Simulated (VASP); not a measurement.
# CaPH5O6 (P1) in VASP: notebook

The runs below take CaPH5O6 through single point, with r2SCAN.

Program: VASP 6.6.1. These are calculated values, not measurements. Logs are shortened: lines on timing, memory, paths and dates and some standing lists are left out, and cuts for length are marked.

### Step 1. The cell of the first run

The typed cell holds 26 atoms: a = 8.361 Å, b = 8.361 Å, c = 5.916 Å, α = 100.71°, β = 100.71°, γ = 134.62°.

### Step 2. Single point, r2SCAN

POSCAR reads:

```
CaPH5O6
1.0
    3.2250060000     -7.7142090000      0.0000000000
    3.2250060000      7.7142090000      0.0000000000
   -2.8508500000      0.0000000000      5.1841430000
Ca H P O
2 10 2 12
Direct
    0.9933502030      0.6348170079      0.7954641683
    0.5381569438      0.8800584919      0.2372812633
    0.7921966045      0.3692498059     -0.0271597446
    0.4270759723      0.7148955011      0.5835680073
   -0.0090882603      1.0070107332      0.0210835234
    0.9932722168      0.0826539020      0.6807682581
   -0.0030652557      0.8985696365      0.1936289180
    0.8819331929      0.1529148321      0.7206591331
    0.5667638296      0.6136642960      0.5417288836
    0.4867937541      0.5169977582      0.0148144062
    0.5448628239      0.4153356099      0.3599437747
    0.1985062612      0.3571485796      0.8860480893
    0.3983249463      0.0331027958      0.7184022509
    0.0330441821      0.3798717052      0.2421229507
    0.6270301921      0.3246790372      0.9145581054
    0.3255908816      0.5485819880      0.4485022886
    0.4715768246      0.0130722650      0.5220535005
    0.0494869653      0.4685837256      0.0207941795
    0.1660148077      0.9656431300      0.6213948959
    0.8931495289      0.1171140339      0.1491856995
    0.3813577621      0.9068296543      0.8814957458
    0.9105850390      0.3955095465      0.4015514233
    0.0664442742      0.9652921016      0.0676485969
    0.9344528203      0.1256855183      0.6007164540
    0.6681638505      0.5886093557      0.5222656860
    0.3810625943      0.5168769079      1.0258204683
```

INCAR.step1 reads:

```
SYSTEM = CaPH5O6
  ALGO = Normal
  EDIFF = 1E-4
  ENCUT = 520
  GGA = PE
  ISMEAR = -1
  LASPH = .TRUE.
  LCHARG = .FALSE.
  LREAL = Auto
  LWAVE = .TRUE.
  NBANDS = 75
  NELM = 60
  PREC = Accurate
  SIGMA = 0.05
```

INCAR.step2 reads:

```
SYSTEM = CaPH5O6
  ALGO = Normal
  EDIFF = 1E-7
  ENCUT = 520
  ISIF = 2
  ISMEAR = -1
  ISTART = 1
  LASPH = .TRUE.
  LCHARG = .FALSE.
  LMIXTAU = .TRUE.
  LREAL = Auto
  LWAVE = .FALSE.
  METAGGA = R2SCAN
  NBANDS = 75
  NELM = 60
  PREC = Accurate
  SIGMA = 0.05
```

KPOINTS reads:

```
k-points
0
G
  2 2 2
  0 0 0
```

Potentials or basis: VASP PAW PBE potentials, release 64 (Ca_sv, H, P, O).

Launch:

```console
> cat potpaw_PBE.64/Ca_sv/POTCAR potpaw_PBE.64/H/POTCAR potpaw_PBE.64/P/POTCAR potpaw_PBE.64/O/POTCAR > POTCAR
> cp INCAR.step1 INCAR
> mpirun -np 1 vasp_std > vasp.out
> cp INCAR.step2 INCAR
> mpirun -np 1 vasp_std > vasp.out
```

OUTCAR:

```text
SYSTEM = CaPH5O6
   EDIFF = 1E-7
   ENCUT = 520
   ISIF = 2
   ISMEAR = -1
   ISTART = 1
   LASPH = .TRUE.
   LREAL = Auto
   METAGGA = R2SCAN
   NELM = 60
   PREC = Accurate

 ion  position               nearest neighbor table
   1  0.993  0.635  0.795-  21 2.13  18 2.30  22 2.37  23 2.49  13 2.84
   2  0.538  0.880  0.237-  26 2.21  17 2.22  20 2.39  21 2.40  24 2.44
   3  0.792  0.369  0.973-  15 1.10
   4  0.427  0.715  0.584-  16 0.98
   5  0.991  0.007  0.021-  23 0.94
   6  0.993  0.083  0.681-  24 0.91
   7  0.997  0.899  0.194-  23 1.03
   8  0.882  0.153  0.721-  24 0.97
   9  0.567  0.614  0.542-  25 1.03
  10  0.487  0.517  0.015-  26 0.90
  11  0.545  0.415  0.360-  25 1.05
  12  0.199  0.357  0.886-  26 1.03
  13  0.398  0.033  0.718-  17 1.45  21 1.51  19 1.53  15 1.59   1 2.84
  14  0.033  0.380  0.242-  20 1.48  22 1.57  18 1.60  16 1.69
  15  0.627  0.325  0.915-   3 1.10  13 1.59
  16  0.326  0.549  0.449-   4 0.98  14 1.69
  17  0.472  0.013  0.522-  13 1.45   2 2.22
  18  0.049  0.469  0.021-  14 1.60   1 2.30
  19  0.166  0.966  0.621-  13 1.53
  20  0.893  0.117  0.149-  14 1.48   2 2.39
  21  0.381  0.907  0.881-  13 1.51   1 2.13   2 2.40
  22  0.911  0.396  0.402-  14 1.57   1 2.37
  23  0.066  0.965  0.068-   5 0.94   7 1.03   1 2.49
  24  0.934  0.126  0.601-   6 0.91   8 0.97   2 2.44
  25  0.668  0.589  0.522-   9 1.03  11 1.05
  26  0.381  0.517  0.026-  10 0.90  12 1.03   2 2.21

  LATTYP: Found a base centered monoclinic cell.
 ALAT       =     6.4500120000
 B/A-ratio  =     2.3919983405
 C/A-ratio  =     0.9172551383
 COS(beta)  =    -0.4818631232

  Lattice vectors:

 A1 = (   3.2250060000,  -7.7142090000,   0.0000000000)
 A2 = (   3.2250060000,   7.7142090000,   0.0000000000)
 A3 = (  -2.8508500000,   0.0000000000,   5.1841430000)

Analysis of symmetry for initial positions (statically):
=====================================================================
 Subroutine PRICEL returns:
 Original cell was already a primitive cell.

 Routine SETGRP: Setting up the symmetry group for a
 base centered monoclinic supercell.

 Subroutine GETGRP returns: Found  1 space group operations
 (whereof  1 operations were pure point group operations)
 out of a pool of  4 trial point group operations.

The static configuration has the point symmetry C_1 .

Analysis of symmetry for dynamics (positions and initial velocities):
=====================================================================
 Subroutine PRICEL returns:
 Original cell was already a primitive cell.

 Routine SETGRP: Setting up the symmetry group for a
 base centered monoclinic supercell.

 Subroutine GETGRP returns: Found  1 space group operations
 (whereof  1 operations were pure point group operations)
 out of a pool of  4 trial point group operations.

The dynamic configuration has the point symmetry C_1 .

 Subroutine INISYM returns: Found  1 space group operations
 (whereof  1 operations are pure point group operations),
 and found     1 'primitive' translations

----------------------------------------------------------------------------------------

                                     Primitive cell

  volume of cell :     257.9461

  direct lattice vectors                    reciprocal lattice vectors
     3.225006000 -7.714209000  0.000000000     0.155038471 -0.064815459  0.085258340
     3.225006000  7.714209000  0.000000000     0.155038471  0.064815459  0.085258340
    -2.850850000  0.000000000  5.184143000     0.000000000  0.000000000  0.192895914

  length of vectors
     8.361201122  8.361201122  5.916306649     0.188432895  0.188432895  0.192895914

  position of ions in fractional coordinates (direct lattice)
     0.993350203  0.634817008  0.795464168
     0.538156944  0.880058492  0.237281263
     0.792196604  0.369249806  0.972840255
     0.427075972  0.714895501  0.583568007
     0.990911740  0.007010733  0.021083523
     0.993272217  0.082653902  0.680768258
[... 18 lines left out ...]
     0.668163851  0.588609356  0.522265686
     0.381062594  0.516876908  0.025820468

  ion indices of the primitive-cell ions
   primitive index   ion index
                 1           1
                 2           2
                 3           3
                 4           4
                 5           5
                 6           6
[... 18 lines left out ...]
                25          25
                26          26

----------------------------------------------------------------------------------------

 KPOINTS: k-points

Automatic generation of k-mesh.
 Grid dimensions read from file:
 generate k-points for:    2    2    2

 Generating k-lattice:

  Cartesian coordinates                     Fractional coordinates (reciprocal lattice)
     0.077519236 -0.032407730  0.042629170     0.500000000 -0.000000000  0.000000000
     0.077519236  0.032407730  0.042629170    -0.000000000  0.500000000  0.000000000
     0.000000000  0.000000000  0.096447957     0.000000000  0.000000000  0.500000000

  Length of vectors
     0.094216447  0.094216447  0.096447957

  Shift w.r.t. Gamma in fractional coordinates (k-lattice)
     0.000000000  0.000000000  0.000000000

 Subroutine IBZKPT returns following result:
 ===========================================

 Found      8 irreducible k-points:

 Following reciprocal coordinates:
            Coordinates               Weight
  0.000000  0.000000  0.000000      1.000000
  0.500000 -0.000000  0.000000      1.000000
 -0.000000  0.500000  0.000000      1.000000
  0.500000  0.500000  0.000000      1.000000
  0.000000  0.000000  0.500000      1.000000
  0.500000 -0.000000  0.500000      1.000000
 -0.000000  0.500000  0.500000      1.000000
  0.500000  0.500000  0.500000      1.000000
   k-points           NKPTS =      8   k-points in BZ     NKDIM =      8   number of bands    NBANDS=     75
   number of dos      NEDOS =    301   number of ions     NIONS =     26
   total plane-waves  NPLWV = 196608
   dimension x,y,z NGX =    64 NGY =   64 NGZ =   48
   dimension x,y,z NGXF=   128 NGYF=  128 NGZF=   96
   ions per type =               2  10   2  12
   NGX,Y,Z   is equivalent  to a cutoff of  12.73, 12.73, 13.49 a.u.
   NGXF,Y,Z  is equivalent  to a cutoff of  25.45, 25.45, 26.98 a.u.
 SYSTEM =  CaPH5O6
   PREC   = accura    normal or accurate (medium, high low for compatibility)
   ISTART =      1    job   : 0-new  1-cont  2-samecut
   ICHARG =      0    charge: 1-file 2-atom 10-const
   ISPIN  =      1    spin polarized calculation?
   LNONCOLLINEAR =      F non collinear calculations
   LSORBIT =      F    spin-orbit coupling
   LASPH  =      T    aspherical Exc in radial PAW
   ENCUT  =  520.0 eV  38.22 Ry    6.18 a.u.  15.55 15.55 11.00*2*pi/ulx,y,z
   NELM   =     60;   NELMIN=  2; NELMDL=  0     # of ELM steps
   EDIFF  = 0.1E-06   stopping-criterion for ELM
   LREAL  =      T    real-space projection
   EDIFFG = 0.1E-05   stopping-criterion for IOM
   NSW    =      0    number of steps for IOM
   IBRION =     -1    ionic relax: 0-MD 1-quasi-New 2-CG
   NFREE  =      0    steps in history (QN), initial steepest desc. (CG)
   ISIF   =      2    stress and relaxation
   ISYM   =      2    0-nonsym 1-usesym 2-fastsym
   POTIM  = 0.5000    time-step for ionic-motion
   TEBEG  =    0.0;   TEEND  =   0.0 temperature during run
   PSTRESS=    0.0 pullay stress
   NELECT =     112.0000    total number of electrons
   NUPDOWN=      -1.0000    fix difference up-down
   EMIN   =  10.00;   EMAX   =-10.00  energy-range for DOS
   EFERMI =   0.00;   METHOD = LEGACY
   ISMEAR =    -1;   SIGMA  =   0.05  broadening in eV -4-tet -1-fermi 0-gaus
   EFERMI_NEDOS =   21; number of points for ismear=-14 and -15
   IALGO  =     38    algorithm
   IMIX   =      4    mixing-type and parameters
     AMIX     =   0.40;   BMIX     =  1.00
     AMIX_MAG =   1.60;   BMIX_MAG =  1.00
  volume/ion in A,a.u.               =       9.92        66.95
  Fermi-wavevector in a.u.,A,eV,Ry     =   1.239666  2.342628 20.909035  1.536771
  Thomas-Fermi vector in A             =   2.374139
   LORBIT       =      0    0 simple, 1 ext, 2 COOP (PROOUT), +10 PAW based schemes
   METAGGA = R2SCAN    functional components
   LHFCALC =     F    Hartree Fock is set to
   AEXX    =    0.0000 exact exchange contribution
   IVDW    =     0    specifies the selected vdW correction
   LEPSILON=     F    determine dielectric tensor
   LRPA    =     F    only Hartree local field effects (RPA)
 non-spin polarized calculation
  energy-cutoff  :      520.00
  volume of cell :      257.95
 maximum number of plane-waves:      6976
 NGX is ok and might be reduce to    64
   NGX = 31   NGY = 31   NGZ = 21

 number of electron     112.0000000 magnetization

 Free energy of the ion-electron system (eV)
  ---------------------------------------------------
  ext. energy  EPLUGINS =         0.00000000
  ---------------------------------------------------
  free energy    TOTEN  =      -181.66343990 eV

  energy without entropy =     -181.66343990  energy(sigma->0) =     -181.66343990

 E-fermi :   1.3677     XC(G=0):  -9.4505

 val. band max:        0.1592271774   @ k =   0.0000   0.0000   0.0000
 cond. band min:       4.5387590682   @ k =   0.0000   0.0000   0.0000
 fundamental gap:      4.3795318908
 Fermi energy:         1.3676612075

 k-point     1 :       0.0000    0.0000    0.0000
  band No.  band energies     occupation
      1     -39.6916      2.00000
      2     -39.4367      2.00000
      3     -22.6248      2.00000
      4     -22.1359      2.00000
      5     -21.7900      2.00000
      6     -21.5019      2.00000
[... 60 lines left out ...]
     67       8.3430      0.00000
     68       8.7262      0.00000

 k-point     2 :       0.5000   -0.0000    0.0000
  band No.  band energies     occupation
      1     -39.6915      2.00000
      2     -39.4367      2.00000
      3     -22.6456      2.00000
      4     -22.1724      2.00000
      5     -21.9458      2.00000
      6     -21.4730      2.00000
[... 60 lines left out ...]
     67       8.3852      0.00000
     68       8.5586      0.00000

 k-point     3 :      -0.0000    0.5000    0.0000
  band No.  band energies     occupation
      1     -39.6915      2.00000
      2     -39.4367      2.00000
      3     -22.6483      2.00000
      4     -22.1719      2.00000
      5     -21.9452      2.00000
      6     -21.4670      2.00000
[... 344 lines left out ...]
     67       8.4186      0.00000
     68       8.5963      0.00000

 k-point     8 :       0.5000    0.5000    0.5000
  band No.  band energies     occupation
      1     -39.6915      2.00000
      2     -39.4367      2.00000
      3     -22.5856      2.00000
      4     -22.1804      2.00000
      5     -21.8336      2.00000
      6     -21.4748      2.00000
[... 60 lines left out ...]
     67       8.2514      0.00000
     68       8.4652      0.00000
 [bands above 68 left out]

------------------------ aborting loop because EDIFF is reached ----------------------------------------

  FORCE on cell =-STRESS in cart. coord.  units (eV):
  Direction    XX          YY          ZZ          XY          YZ          ZX
  --------------------------------------------------------------------------------------
  -------------------------------------------------------------------------------------
  Total        2.1061144      7.9248487      0.8144050     -0.1904722      2.7131073     -0.7328925
  in kB       13.0816836     49.2235197      5.0585040     -1.1830775     16.8518915     -4.5522066
  external PRESSURE =      22.4545691 kB  Pullay stress =       0.0000000 kB

 VOLUME and BASIS-vectors are now :
 -----------------------------------------------------------------------------
  energy-cutoff  :      520.00
  volume of cell :      257.95
      direct lattice vectors                 reciprocal lattice vectors
     3.225006000 -7.714209000  0.000000000     0.155038471 -0.064815459  0.085258340
     3.225006000  7.714209000  0.000000000     0.155038471  0.064815459  0.085258340
    -2.850850000  0.000000000  5.184143000     0.000000000  0.000000000  0.192895914

 POSITION                                       TOTAL-FORCE (eV/Angst)
 -----------------------------------------------------------------------------------
      2.98310     -2.76580      4.12380        -0.739588      2.314684     -1.653363
      3.89730      2.63750      1.23010         1.397171      0.793670     -0.294790
      0.97225     -3.26270      5.04334        -1.542755      2.496377     -0.287433
      2.01920      2.22030      3.02530        -0.874117      0.472753     -0.176733
      3.15820     -7.59002      0.10930         0.119006      1.983794     -0.321618
      1.52910     -7.02470      3.52920        -1.061902     -4.802438      0.588476
[... 18 lines left out ...]
      2.56420     -0.61370      2.70750        -1.597412     -0.186862     -1.765875
      2.82225      1.04770      0.13386        -2.599136      3.447045     -1.252295
 -----------------------------------------------------------------------------------
    total drift:                                0.006736      0.006445      0.006008

  FREE ENERGIE OF THE ION-ELECTRON SYSTEM (eV)
  ---------------------------------------------------
  free  energy   TOTEN  =      -181.6634398970 eV

  energy  without entropy=     -181.6634398970  energy(sigma->0) =     -181.66343990
```

It took 16 min on 1 thread of Intel Xeon 6975P-C (Granite Rapids), shared host; peak memory 0.56 GiB.

Results:

```yaml
Free_energy: -181.6634 eV
Pressure: 2.2 GPa
Largest_force: 5.286 eV/Å
Band_gap_on_the_k_mesh: 4.38 eV
```

Forces on the atoms (eV/Å):
```
Ca  -0.740  2.315 -1.653
Ca   1.397  0.794 -0.295
H   -1.543  2.496 -0.287
H   -0.874  0.473 -0.177
H    0.119  1.984 -0.322
H   -1.062 -4.802  0.588
H    2.077 -0.286 -0.858
H    0.042  0.818  0.054
H   -0.006 -2.640 -0.847
H    1.420 -4.409 -0.750
H    1.161  1.539  2.374
H    2.514 -0.543  1.370
P   -1.059  5.050  1.146
P   -1.173  1.586  2.532
O    2.452 -1.909  1.441
O    0.178  2.060 -0.303
O    1.604 -3.029 -2.872
O   -1.594 -0.381  2.341
O    0.187 -1.430  0.573
O    0.133 -0.717 -2.093
O   -0.382 -1.886  0.798
O    2.046 -0.955 -1.083
O   -2.431 -2.715  1.985
O   -0.269  3.327 -0.644
O   -1.597 -0.187 -1.766
O   -2.599  3.447 -1.252
```

Levels at points of the mesh, in eV from the valence-band top:
```
           k point  band 53  band 54  band 55  band 56  band 57  band 58  band 59  band 60
(0.00, 0.00, 0.00)    -0.87    -0.79    -0.37     0.00     4.38     6.40     6.72     6.96
(0.50, 0.00, 0.00)    -0.88    -0.77    -0.38     0.00     5.91     6.24     6.54     6.76
(0.00, 0.50, 0.00)    -0.86    -0.81    -0.39    -0.01     5.87     6.13     6.66     6.96
(0.50, 0.50, 0.00)    -0.89    -0.81    -0.40     0.00     5.02     5.76     6.50     6.89
(0.00, 0.00, 0.50)    -0.99    -0.74    -0.39    -0.15     5.91     6.25     6.81     7.06
(0.50, 0.00, 0.50)    -1.07    -0.80    -0.38    -0.16     5.63     6.48     6.87     7.07
(0.00, 0.50, 0.50)    -1.07    -0.78    -0.36    -0.14     5.56     6.38     6.86     7.00
(0.50, 0.50, 0.50)    -0.95    -0.73    -0.39    -0.15     6.07     6.41     6.76     6.89
```

Caveat: the k points lie up to 0.61 Å⁻¹ apart; the atoms stand as in a frame of molecular dynamics; the PAW data sets were made with another functional, which shifts forces and pressure a little.

[end of part 1 of 2]
